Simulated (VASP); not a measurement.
# BiSb (R3m) in VASP: notebook, part 3 of 3

VASP 6.6.1.

### 6 Single point, PBEsol

This run uses another cell than the first one, of 35.15 Å³/atom.

INCAR reads:

```
SYSTEM = BiSb
PREC = Accurate
ENCUT = 500
EDIFF = 1E-6
ISMEAR = 0
SIGMA = 0.05
LREAL = .FALSE.
LASPH = .TRUE.
NELM = 120
ALGO = Normal
ISIF = 2
LWAVE = .FALSE.
LCHARG = .TRUE.
GGA = PS
LELF = .TRUE.
LVHAR = .TRUE.
NBANDS = 17
GGA_COMPAT = .FALSE.
```

KPOINTS reads:

```
Automatic mesh
0
G
  6 6 6
  0 0 0
```

POSCAR reads:

```
BiSb
1.0
    2.2262960000      1.2853520000      4.0944045000
   -2.2262960000      1.2853520000      4.0944045000
    0.0000000000     -2.5707050000      4.0944045000
Sb Bi
1 1
Direct
    0.7680310000      0.7680310000      0.7680310000
    0.2319670000      0.2319670000      0.2319670000
```

Potentials or basis: VASP PAW PBE potentials, release 64 (Sb, Bi_d).

Started as:

```
> cat potpaw_PBE.64/Sb/POTCAR potpaw_PBE.64/Bi_d/POTCAR > POTCAR
> mpirun -np 1 vasp_std > vasp.out
```

OUTCAR:

```text
SYSTEM = BiSb
   PREC = Accurate
   ENCUT = 500
   EDIFF = 1E-6
   ISMEAR = 0
   LREAL = .FALSE.
   LASPH = .TRUE.
   NELM = 120
   ISIF = 2
   GGA = PS

 ion  position               nearest neighbor table
   1  0.768  0.768  0.768-   2 3.03   2 3.03   2 3.03   2 3.58   2 3.58   2 3.58
   2  0.232  0.232  0.232-   1 3.03   1 3.03   1 3.03   1 3.58   1 3.58   1 3.58

  LATTYP: Found a trigonal (rhomboedric) cell.
 ALAT       =     4.8345291242
 COS(alpha) =     0.5758812762

  Lattice vectors:

 A1 = (   2.2262960000,   1.2853520000,   4.0944045000)
 A2 = (  -2.2262960000,   1.2853520000,   4.0944045000)
 A3 = (   0.0000000000,  -2.5707050000,   4.0944045000)

Analysis of symmetry for initial positions (statically):
=====================================================================
 Subroutine PRICEL returns:
 Original cell was already a primitive cell.

 Routine SETGRP: Setting up the symmetry group for a
 trigonal (rhombohedral) supercell.

 Subroutine GETGRP returns: Found  6 space group operations
 (whereof  6 operations were pure point group operations)
 out of a pool of 12 trial point group operations.

The static configuration has the point symmetry C_3v.

Analysis of symmetry for dynamics (positions and initial velocities):
=====================================================================
 Subroutine PRICEL returns:
 Original cell was already a primitive cell.

 Routine SETGRP: Setting up the symmetry group for a
 trigonal (rhombohedral) supercell.

 Subroutine GETGRP returns: Found  6 space group operations
 (whereof  6 operations were pure point group operations)
 out of a pool of 12 trial point group operations.

The dynamic configuration has the point symmetry C_3v.

 Subroutine INISYM returns: Found  6 space group operations
 (whereof  6 operations are pure point group operations),
 and found     1 'primitive' translations

----------------------------------------------------------------------------------------

                                     Primitive cell

  volume of cell :      70.2987

  direct lattice vectors                    reciprocal lattice vectors
     2.226296000  1.285352000  4.094404500     0.224588285  0.129666133  0.081411931
    -2.226296000  1.285352000  4.094404500    -0.224588285  0.129666133  0.081411931
     0.000000000 -2.570705000  4.094404500     0.000000000 -0.259332266  0.081411899

  length of vectors
     4.834529124  4.834529124  4.834529181     0.271810791  0.271810791  0.271810819

  position of ions in fractional coordinates (direct lattice)
     0.768031000  0.768031000  0.768031000
     0.231967000  0.231967000  0.231967000

  ion indices of the primitive-cell ions
   primitive index   ion index
                 1           1
                 2           2

----------------------------------------------------------------------------------------

 KPOINTS: Automatic mesh

Automatic generation of k-mesh.
 Grid dimensions read from file:
 generate k-points for:    6    6    6

 Generating k-lattice:

  Cartesian coordinates                     Fractional coordinates (reciprocal lattice)
     0.037431381  0.021611022  0.013568655     0.166666667  0.000000000  0.000000000
    -0.037431381  0.021611022  0.013568655     0.000000000  0.166666667  0.000000000
     0.000000000 -0.043222044  0.013568650     0.000000000  0.000000000  0.166666667

  Length of vectors
     0.045301799  0.045301799  0.045301803

  Shift w.r.t. Gamma in fractional coordinates (k-lattice)
     0.000000000  0.000000000  0.000000000

 Subroutine IBZKPT returns following result:
 ===========================================

 Found     32 irreducible k-points:

 Following reciprocal coordinates:
            Coordinates               Weight
  0.000000  0.000000  0.000000      1.000000
  0.166667  0.000000  0.000000      6.000000
  0.333333  0.000000  0.000000      6.000000
  0.500000 -0.000000 -0.000000      3.000000
  0.166667  0.166667  0.000000      6.000000
  0.333333  0.166667  0.000000     12.000000
[... 16 lines left out ...]
  0.500000  0.500000  0.166667      6.000000
 -0.333333  0.500000  0.166667     12.000000
 [... further k-points ...]
   k-points           NKPTS =     32   k-points in BZ     NKDIM =     32   number of bands    NBANDS=     17
   number of dos      NEDOS =    301   number of ions     NIONS =      2
   total plane-waves  NPLWV =  46656
   dimension x,y,z NGX =    36 NGY =   36 NGZ =   36
   dimension x,y,z NGXF=    72 NGYF=   72 NGZF=   72
   ions per type =               1   1
   NGX,Y,Z   is equivalent  to a cutoff of  12.38, 12.38, 12.38 a.u.
   NGXF,Y,Z  is equivalent  to a cutoff of  24.76, 24.76, 24.76 a.u.
 SYSTEM =  BiSb
   PREC   = accura    normal or accurate (medium, high low for compatibility)
   ISTART =      0    job   : 0-new  1-cont  2-samecut
   ICHARG =      2    charge: 1-file 2-atom 10-const
   ISPIN  =      1    spin polarized calculation?
   LNONCOLLINEAR =      F non collinear calculations
   LSORBIT =      F    spin-orbit coupling
   LASPH  =      T    aspherical Exc in radial PAW
   ENCUT  =  500.0 eV  36.75 Ry    6.06 a.u.   8.81  8.81  8.81*2*pi/ulx,y,z
   NELM   =    120;   NELMIN=  2; NELMDL= -5     # of ELM steps
   EDIFF  = 0.1E-05   stopping-criterion for ELM
   LREAL  =      F    real-space projection
   EDIFFG = 0.1E-04   stopping-criterion for IOM
   NSW    =      0    number of steps for IOM
   IBRION =     -1    ionic relax: 0-MD 1-quasi-New 2-CG
   NFREE  =      0    steps in history (QN), initial steepest desc. (CG)
   ISIF   =      2    stress and relaxation
   ISYM   =      2    0-nonsym 1-usesym 2-fastsym
   POTIM  = 0.5000    time-step for ionic-motion
   TEBEG  =    0.0;   TEEND  =   0.0 temperature during run
   PSTRESS=    0.0 pullay stress
   NELECT =      20.0000    total number of electrons
   NUPDOWN=      -1.0000    fix difference up-down
   EMIN   =  10.00;   EMAX   =-10.00  energy-range for DOS
   EFERMI =   0.00;   METHOD = LEGACY
   ISMEAR =     0;   SIGMA  =   0.05  broadening in eV -4-tet -1-fermi 0-gaus
   EFERMI_NEDOS =   21; number of points for ismear=-14 and -15
   IALGO  =     38    algorithm
   IMIX   =      4    mixing-type and parameters
     AMIX     =   0.40;   BMIX     =  1.00
     AMIX_MAG =   1.60;   BMIX_MAG =  1.00
  volume/ion in A,a.u.               =      35.15       237.20
  Fermi-wavevector in a.u.,A,eV,Ry     =   1.076719  2.034704 15.773564  1.159324
  Thomas-Fermi vector in A             =   2.212611
   LORBIT       =      0    0 simple, 1 ext, 2 COOP (PROOUT), +10 PAW based schemes
   GGA     = PS    functional components
   LHFCALC =     F    Hartree Fock is set to
   AEXX    =    0.0000 exact exchange contribution
   IVDW    =     0    specifies the selected vdW correction
   LEPSILON=     F    determine dielectric tensor
   LRPA    =     F    only Hartree local field effects (RPA)
 non-spin polarized calculation
 Gauss-broadening in eV      SIGMA  =   0.05
  energy-cutoff  :      500.00
  volume of cell :       70.30
 maximum number of plane-waves:      1809
   NGX = 17   NGY = 17   NGZ = 17

 number of electron      20.0000001 magnetization

 Free energy of the ion-electron system (eV)
  ---------------------------------------------------
  ext. energy  EPLUGINS =         0.00000000
  ---------------------------------------------------
  free energy    TOTEN  =        -8.83730189 eV

  energy without entropy =       -8.83707915  energy(sigma->0) =       -8.83719052

 E-fermi :   5.6620     XC(G=0):  -9.3570

 val. band max:        5.5930022226   @ k =   0.3333   0.1667   0.1667
 cond. band min:       5.7196105966   @ k =   0.5000  -0.0000  -0.0000
 fundamental gap:      0.1266083741
 Fermi energy:         5.6619972630

 k-point     1 :       0.0000    0.0000    0.0000
  band No.  band energies     occupation
      1     -17.0347      2.00000
      2     -17.0347      2.00000
      3     -17.0242      2.00000
      4     -17.0212      2.00000
      5     -17.0212      2.00000
      6      -6.7828      2.00000
[... 9 lines left out ...]
     16      11.5048      0.00000
     17      12.1842      0.00000
[... 441 lines left out ...]
 k-point    24 :      -0.3333    0.5000    0.1667
  band No.  band energies     occupation
      1     -17.0440      2.00000
      2     -17.0317      2.00000
      3     -17.0229      2.00000
      4     -17.0161      2.00000
      5     -17.0127      2.00000
      6      -5.0544      2.00000
[... 9 lines left out ...]
     16      15.0651      0.00000
     17      15.8697      0.00000

 [... further k-points ...]

------------------------ aborting loop because EDIFF is reached ----------------------------------------

  FORCE on cell =-STRESS in cart. coord.  units (eV):
  Direction    XX          YY          ZZ          XY          YZ          ZX
  --------------------------------------------------------------------------------------
  -------------------------------------------------------------------------------------
  Total       -1.0151076     -1.0151072     -1.4821390      0.0000000      0.0000001      0.0000000
  in kB      -23.1353241    -23.1353147    -33.7794373      0.0000000      0.0000028      0.0000000
  external PRESSURE =     -26.6833587 kB  Pullay stress =       0.0000000 kB

 VOLUME and BASIS-vectors are now :
 -----------------------------------------------------------------------------
  energy-cutoff  :      500.00
  volume of cell :       70.30
      direct lattice vectors                 reciprocal lattice vectors
     2.226296000  1.285352000  4.094404500     0.224588285  0.129666133  0.081411931
    -2.226296000  1.285352000  4.094404500    -0.224588285  0.129666133  0.081411931
     0.000000000 -2.570705000  4.094404500     0.000000000 -0.259332266  0.081411899

 POSITION                                       TOTAL-FORCE (eV/Angst)
 -----------------------------------------------------------------------------------
      0.00000     -0.00000      9.43389         0.000000     -0.000000      0.187645
      0.00000     -0.00000      2.84930         0.000000      0.000000     -0.187645
 -----------------------------------------------------------------------------------
    total drift:                                0.000000      0.000005      0.000447

  FREE ENERGIE OF THE ION-ELECTRON SYSTEM (eV)
  ---------------------------------------------------
  free  energy   TOTEN  =        -8.8373018895 eV

  energy  without entropy=       -8.8370791479  energy(sigma->0) =       -8.83719052
```

OSZICAR:

```text
N       E                     dE             d eps       ncg     rms          rms(c)
DAV:   1     0.151099903489E+03    0.15110E+03   -0.96500E+03  1088   0.114E+03
DAV:   2     0.223277415133E+01   -0.14887E+03   -0.14611E+03  1204   0.296E+02
DAV:   3    -0.858513027642E+01   -0.10818E+02   -0.10725E+02  1328   0.879E+01
DAV:   4    -0.886559968485E+01   -0.28047E+00   -0.28038E+00  1385   0.161E+01
DAV:   5    -0.887590797892E+01   -0.10308E-01   -0.10308E-01  1568   0.264E+00    0.195E+00
DAV:   6    -0.884157004185E+01    0.34338E-01   -0.10295E-01  1384   0.213E+00    0.110E+00
DAV:   7    -0.883795997789E+01    0.36101E-02   -0.17099E-02  1343   0.785E-01    0.527E-01
DAV:   8    -0.883730394106E+01    0.65604E-03   -0.26136E-03  1345   0.309E-01    0.411E-02
DAV:   9    -0.883729515212E+01    0.87889E-05   -0.27136E-04  1317   0.845E-02    0.187E-02
DAV:  10    -0.883730174370E+01   -0.65916E-05   -0.26498E-05  1338   0.497E-02    0.353E-03
DAV:  11    -0.883730188950E+01   -0.14580E-06   -0.21709E-06  1237   0.909E-03
   1 F= -.88373019E+01 E0= -.88371905E+01  d E =-.222742E-03
```

Run time: 17 s. Hardware: 1 thread of Intel Xeon 8481C, shared host; peak memory 0.22 GiB.

What came out:

```
Free energy            : -8.8373 eV
Pressure               : -2.7 GPa
Largest force          : 0.188 eV/Å
Band gap on the k mesh : 0.13 eV (least direct gap 0.40 eV)
```

Forces on the atoms (eV/Å):
```
Sb   0.000  0.000  0.188
Bi   0.000  0.000 -0.188
```

Caveat: the PAW data sets were made with another functional, which shifts forces and pressure a little; spin-orbit coupling is left out, which moves the levels of the heavy elements. A k mesh can miss the band edges.

### 7 Summary

```csv
cell,gap on the mesh (eV),pressure (GPa),largest force (eV/Å)
"a = 4.767 Å, angles 55.7°, 2 atoms",0.12,-2.0,0.05
"a = 4.667 Å, angles 57.0°, 2 atoms",0.12,-0.8,0.14
"a = 4.634 Å, angles 57.4°, 2 atoms",0.12,-0.3,0.20
"a = 4.734 Å, angles 56.1°, 2 atoms",0.11,-1.6,0.01
"a = 4.835 Å, angles 54.8°, 2 atoms",0.13,-2.7,0.19
```

Alike in all rows: task single point; level PBEsol; potentials or basis VASP PAW PBE potentials, release 64 (Sb, Bi_d); no spin polarisation; k mesh 6 × 6 × 6; cutoff (eV) 500; smearing gaussian 0.05 eV.

Caveats: the PAW data sets were made with another functional, which shifts forces and pressure a little; spin-orbit coupling is left out, which moves the levels of the heavy elements.

Total energies depend on the potentials used, so only differences within one code and one set of settings carry meaning.
